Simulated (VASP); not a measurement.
# KVF3 (Pm-3m) in VASP: a series of runs, part 2 of 2

VASP 6.6.1.

**3. Single point, r2SCAN, collinear spin, ferromagnetic start (13.64 Å³/atom)**

This run uses another cell than the first one, of 13.64 Å³/atom.

File POSCAR:

```
KVF3
1.0
    4.0854233739      0.0000000000      0.0000000000
    0.0000000000      4.0854233739      0.0000000000
    0.0000000000      0.0000000000      4.0854233739
K V F
1 1 3
Direct
    0.0000000000      0.0000000000      0.0000000000
    0.5000000000      0.5000000000      0.5000000000
    0.5000000000      0.5000000000      0.0000000000
    0.0000000000      0.5000000000      0.5000000000
    0.5000000000      0.0000000000      0.5000000000
```

File INCAR.step1:

```
  PREC = Accurate
  ENCUT = 520
  ISMEAR = 0
  SIGMA = 0.02
  LREAL = F
  LASPH = T
  NELM = 150
  ISPIN = 2
  MAGMOM = 0 2.48 0 0 0
  LMAXMIX = 4
  NBANDS = 34
  GGA = PE
  ALGO = Normal
  EDIFF = 1E-4
  LWAVE = T
  LCHARG = F
```

File INCAR.step2:

```
  PREC = Accurate
  ENCUT = 520
  EDIFF = 1E-7
  ISMEAR = 0
  SIGMA = 0.02
  LREAL = F
  LASPH = T
  NELM = 150
  ALGO = Normal
  ISIF = 2
  LWAVE = F
  LCHARG = F
  ISPIN = 2
  MAGMOM = 0 2.48 0 0 0
  LORBIT = 11
  LMAXMIX = 4
  METAGGA = R2SCAN
  LMIXTAU = T
  NBANDS = 34
  ISTART = 1
```

File KPOINTS:

```
regular mesh
0
Gamma
  8 8 8
```

Potentials or basis: VASP PAW PBE potentials, release 64 (K_sv, V_sv, F).

On the command line:

```bash
$ cat potpaw_PBE.64/K_sv/POTCAR potpaw_PBE.64/V_sv/POTCAR potpaw_PBE.64/F/POTCAR > POTCAR
$ cp INCAR.step1 INCAR
$ mpirun -np 1 vasp_std > vasp.out
$ cp INCAR.step2 INCAR
$ mpirun -np 1 vasp_std > vasp.out
```

OUTCAR:

```text
PREC = Accurate
   ENCUT = 520
   EDIFF = 1E-7
   ISMEAR = 0
   LREAL = F
   LASPH = T
   NELM = 150
   ISIF = 2
   ISPIN = 2
   LORBIT = 11
   METAGGA = R2SCAN
   ISTART = 1

 ion  position               nearest neighbor table
   1  0.000  0.000  0.000-
   2  0.500  0.500  0.500-   3 2.04   4 2.04   5 2.04   3 2.04   5 2.04   4 2.04
   3  0.500  0.500  0.000-   2 2.04   2 2.04
   4  0.000  0.500  0.500-   2 2.04   2 2.04
   5  0.500  0.000  0.500-   2 2.04   2 2.04

  LATTYP: Found a simple cubic cell.
 ALAT       =     4.0854233739

  Lattice vectors:

 A1 = (   4.0854233739,   0.0000000000,   0.0000000000)
 A2 = (   0.0000000000,   4.0854233739,   0.0000000000)
 A3 = (   0.0000000000,   0.0000000000,   4.0854233739)

Analysis of symmetry for initial positions (statically):
=====================================================================
 Subroutine PRICEL returns:
 Original cell was already a primitive cell.

 Routine SETGRP: Setting up the symmetry group for a
 simple cubic supercell.

 Subroutine GETGRP returns: Found 48 space group operations
 (whereof 48 operations were pure point group operations)
 out of a pool of 48 trial point group operations.

The static configuration has the point symmetry O_h .

Analysis of symmetry for dynamics (positions and initial velocities):
=====================================================================
 Subroutine PRICEL returns:
 Original cell was already a primitive cell.

 Routine SETGRP: Setting up the symmetry group for a
 simple cubic supercell.

 Subroutine GETGRP returns: Found 48 space group operations
 (whereof 48 operations were pure point group operations)
 out of a pool of 48 trial point group operations.

The dynamic configuration has the point symmetry O_h .

Analysis of structural, dynamic, and magnetic symmetry:
=====================================================================
 Subroutine PRICEL returns:
 Original cell was already a primitive cell.

 Routine SETGRP: Setting up the symmetry group for a
 simple cubic supercell.

 Subroutine GETGRP returns: Found 48 space group operations
 (whereof 48 operations were pure point group operations)
 out of a pool of 48 trial point group operations.

The overall configuration has the point symmetry O_h .

 Subroutine INISYM returns: Found 48 space group operations
 (whereof 48 operations are pure point group operations),
 and found     1 'primitive' translations

----------------------------------------------------------------------------------------

                                     Primitive cell

  volume of cell :      68.1885

  direct lattice vectors                    reciprocal lattice vectors
     4.085423374  0.000000000  0.000000000     0.244772673  0.000000000  0.000000000
     0.000000000  4.085423374  0.000000000     0.000000000  0.244772673  0.000000000
     0.000000000  0.000000000  4.085423374     0.000000000  0.000000000  0.244772673

  length of vectors
     4.085423374  4.085423374  4.085423374     0.244772673  0.244772673  0.244772673

  position of ions in fractional coordinates (direct lattice)
     0.000000000  0.000000000  0.000000000
[... 83 lines left out ...]
   NELM   =    150;   NELMIN=  2; NELMDL=  0     # of ELM steps
   EDIFF  = 0.1E-06   stopping-criterion for ELM
   LREAL  =      F    real-space projection
   EDIFFG = 0.1E-05   stopping-criterion for IOM
   NSW    =      0    number of steps for IOM
   IBRION =     -1    ionic relax: 0-MD 1-quasi-New 2-CG
   NFREE  =      0    steps in history (QN), initial steepest desc. (CG)
   ISIF   =      2    stress and relaxation
   ISYM   =      2    0-nonsym 1-usesym 2-fastsym
   POTIM  = 0.5000    time-step for ionic-motion
   TEBEG  =    0.0;   TEEND  =   0.0 temperature during run
   PSTRESS=    0.0 pullay stress
   NELECT =      43.0000    total number of electrons
   NUPDOWN=      -1.0000    fix difference up-down
   EMIN   =  10.00;   EMAX   =-10.00  energy-range for DOS
   EFERMI =   0.00;   METHOD = LEGACY
   ISMEAR =     0;   SIGMA  =   0.02  broadening in eV -4-tet -1-fermi 0-gaus
   EFERMI_NEDOS =   21; number of points for ismear=-14 and -15
   IALGO  =     38    algorithm
   IMIX   =      4    mixing-type and parameters
     AMIX     =   0.40;   BMIX     =  1.00
     AMIX_MAG =   1.60;   BMIX_MAG =  1.00
  volume/ion in A,a.u.               =      13.64        92.03
  Fermi-wavevector in a.u.,A,eV,Ry     =   1.403871  2.652932 26.815099  1.970854
  Thomas-Fermi vector in A             =   2.526490
   LORBIT       =     11    0 simple, 1 ext, 2 COOP (PROOUT), +10 PAW based schemes
   METAGGA = R2SCAN    functional components
   LHFCALC =     F    Hartree Fock is set to
   AEXX    =    0.0000 exact exchange contribution
   IVDW    =     0    specifies the selected vdW correction
   LEPSILON=     F    determine dielectric tensor
   LRPA    =     F    only Hartree local field effects (RPA)
 spin polarized calculation
 Gauss-broadening in eV      SIGMA  =   0.02
  energy-cutoff  :      520.00
  volume of cell :       68.19
 maximum number of plane-waves:      1856
   NGX = 15   NGY = 15   NGZ = 15

 number of electron      42.9999967 magnetization       3.0000003

 Free energy of the ion-electron system (eV)
  ---------------------------------------------------
  ext. energy  EPLUGINS =         0.00000000
  ---------------------------------------------------
  free energy    TOTEN  =       -44.82959037 eV

  energy without entropy =      -44.82959037  energy(sigma->0) =      -44.82959037

 E-fermi :   4.7784     XC(G=0): -10.4340

 val. band max:        4.6414955130   @ k =   0.5000   0.5000   0.5000
 cond. band min:       6.2178586634   @ k =   0.0000   0.0000   0.0000
 fundamental gap:      1.5763631504
 Fermi energy:         4.7784262379

 spin component 1

 k-point     1 :       0.0000    0.0000    0.0000
  band No.  band energies     occupation
      1     -62.6602      1.00000
      2     -35.5937      1.00000
      3     -35.5935      1.00000
      4     -35.5933      1.00000
      5     -28.3843      1.00000
      6     -22.8056      1.00000
[... 853 lines left out ...]
     32      13.2642      0.00000
     33      14.1210      0.00000

 [... further k-points ...]

 spin component 2

 k-point     1 :       0.0000    0.0000    0.0000
  band No.  band energies     occupation
      1     -59.5211      1.00000
      2     -32.3964      1.00000
      3     -32.3963      1.00000
      4     -32.3963      1.00000
      5     -28.3824      1.00000
      6     -22.7224      1.00000
[... 853 lines left out ...]
     32      13.3734      0.00000
     33      14.4827      0.00000

 [... further k-points ...]

 [bands above 33 left out]

------------------------ aborting loop because EDIFF is reached ----------------------------------------

  FORCE on cell =-STRESS in cart. coord.  units (eV):
  Direction    XX          YY          ZZ          XY          YZ          ZX
  --------------------------------------------------------------------------------------
  -------------------------------------------------------------------------------------
  Total        1.2320080      1.2320080      1.2320080      0.0000000      0.0000000     -0.0000000
  in kB       28.9476221     28.9476221     28.9476221      0.0000000      0.0000000     -0.0000000
  external PRESSURE =      28.9476221 kB  Pullay stress =       0.0000000 kB

 VOLUME and BASIS-vectors are now :
 -----------------------------------------------------------------------------
  energy-cutoff  :      520.00
  volume of cell :       68.19
      direct lattice vectors                 reciprocal lattice vectors
     4.085423374  0.000000000  0.000000000     0.244772673  0.000000000  0.000000000
     0.000000000  4.085423374  0.000000000     0.000000000  0.244772673  0.000000000
     0.000000000  0.000000000  4.085423374     0.000000000  0.000000000  0.244772673

 POSITION                                       TOTAL-FORCE (eV/Angst)
 -----------------------------------------------------------------------------------
      0.00000      0.00000      0.00000         0.000000      0.000000      0.000000
      2.04271      2.04271      2.04271         0.000000      0.000000      0.000000
      2.04271      2.04271      0.00000         0.000000      0.000000      0.000000
      0.00000      2.04271      2.04271         0.000000      0.000000      0.000000
      2.04271      0.00000      2.04271         0.000000      0.000000      0.000000
 -----------------------------------------------------------------------------------
    total drift:                                0.000000      0.000000     -0.000000

  FREE ENERGIE OF THE ION-ELECTRON SYSTEM (eV)
  ---------------------------------------------------
  free  energy   TOTEN  =       -44.8295903732 eV

  energy  without entropy=      -44.8295903732  energy(sigma->0) =      -44.82959037

 total charge

# of ion       s       p       d       tot
------------------------------------------
    1        1.955   5.680   0.022   7.657
    2        2.129   6.126   3.161  11.416
    3        1.734   4.418   0.000   6.152
    4        1.734   4.418   0.000   6.152
    5        1.734   4.418   0.000   6.152
--------------------------------------------------
tot          9.287  25.059   3.183  37.529

 magnetization (x)

# of ion       s       p       d       tot
------------------------------------------
    1       -0.000  -0.000   0.002   0.002
    2        0.013   0.012   2.667   2.692
    3        0.000   0.027   0.000   0.027
    4        0.000   0.027   0.000   0.027
    5        0.000   0.027   0.000   0.027
--------------------------------------------------
tot          0.014   0.092   2.669   2.774
```

It took 4.6 min on 1 thread of Intel Xeon 6975P-C (Granite Rapids), shared host; peak memory 0.28 GiB.

Results:

```
Free energy                                           : -44.8296 eV
Pressure                                              : 2.9 GPa
Band gap on the k mesh                                : 1.58 eV (least direct gap 2.40 eV)
Net moment                                            : 3.00 μB per cell
Site moments                                          : K +0.00; V +2.69; F +0.03 μB
Valence electrons inside the program's atomic spheres : K 7.66; V 11.42; F 6.15
```

Levels at points of the mesh, in eV from the valence-band top:
Spin up:
```csv
k point,band 19,band 20,band 21,band 22,band 23,band 24,band 25,band 26,band 27,band 28
"(0.00, 0.00, 0.00)",-6.77,-6.77,-1.22,-1.22,-1.22,1.58,2.01,2.01,4.49,4.49
"(0.50, 0.00, 0.00)",-6.93,-6.93,-1.17,-0.49,-0.49,2.07,2.80,4.19,5.35,5.46
"(0.50, 0.50, 0.00)",-7.28,-6.49,-0.49,-0.49,-0.02,2.39,4.22,5.49,5.90,6.84
"(0.50, 0.50, 0.50)",-6.47,-6.47,0.00,0.00,0.00,4.22,4.22,4.92,4.92,4.92
```
Spin down:
```csv
k point,band 17,band 18,band 19,band 20,band 21,band 22,band 23,band 24
"(0.00, 0.00, 0.00)",-6.92,-6.70,-6.70,-6.70,2.01,2.76,2.76,2.76
"(0.50, 0.00, 0.00)",-7.24,-7.12,-6.85,-6.85,2.96,3.34,3.62,3.62
"(0.50, 0.50, 0.00)",-7.37,-7.15,-7.15,-6.36,3.56,3.56,3.62,4.09
"(0.50, 0.50, 0.50)",-8.06,-6.34,-6.34,-6.34,4.21,4.22,4.22,5.20
```

Caveat: the PAW data sets were made with another functional, which shifts forces and pressure a little. r2SCAN opens gaps a little over a GGA but as a rule still falls short of measured ones.
